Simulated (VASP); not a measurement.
A run of VASP 6.6.1 is set up as follows.

Contents of INCAR:

```
  ALGO = Normal
  EDIFF = 1E-6
  EDIFFG = -0.01
  ENCUT = 980
  GGA = PE
  IBRION = 2
  ISIF = 3
  ISMEAR = -1
  LASPH = T
  LCHARG = F
  LREAL = F
  LWAVE = F
  NELM = 100
  NSW = 60
  PREC = Accurate
  SIGMA = 0.05
```

KPOINTS

```
k-points
0
Gamma
  7 7 7
```

Contents of POSCAR:

```
ScGa3
1.0
    4.0950000000      0.0000000000      0.0000000000
    0.0000000000      4.0950000000      0.0000000000
    0.0000000000      0.0000000000      4.0950000000
Ga Sc
3 1
Direct
    0.5000000000      0.5000000000      0.0000000000
    0.5000000000      0.0000000000      0.5000000000
    0.0000000000      0.5000000000      0.5000000000
    0.0000000000      0.0000000000      0.0000000000
```

Potentials or basis: VASP PAW PBE potentials, release 64 (Ga_h, Sc_sv).

Launch:

```sh
$ cat potpaw_PBE.64/Ga_h/POTCAR potpaw_PBE.64/Sc_sv/POTCAR > POTCAR
$ mpirun -np 1 vasp_std > vasp.out
```

(1) Estimate the relaxed volume.

(2) Predict the space group after relaxing (to 0.05 Å).

(3) Predict the relaxed cell.

Results:

(1) 17.54 Å³/atom.

(2) Pm-3m (No. 221).

(3) a = 4.124 Å, b = 4.124 Å, c = 4.124 Å, α = 90.00°, β = 90.00°, γ = 90.00°.

Cost: the PBE cell relaxation behind this (4 atoms in its input) took 2 min on one MPI rank of AMD EPYC 9R45 (Zen 5). The host was shared with other jobs.
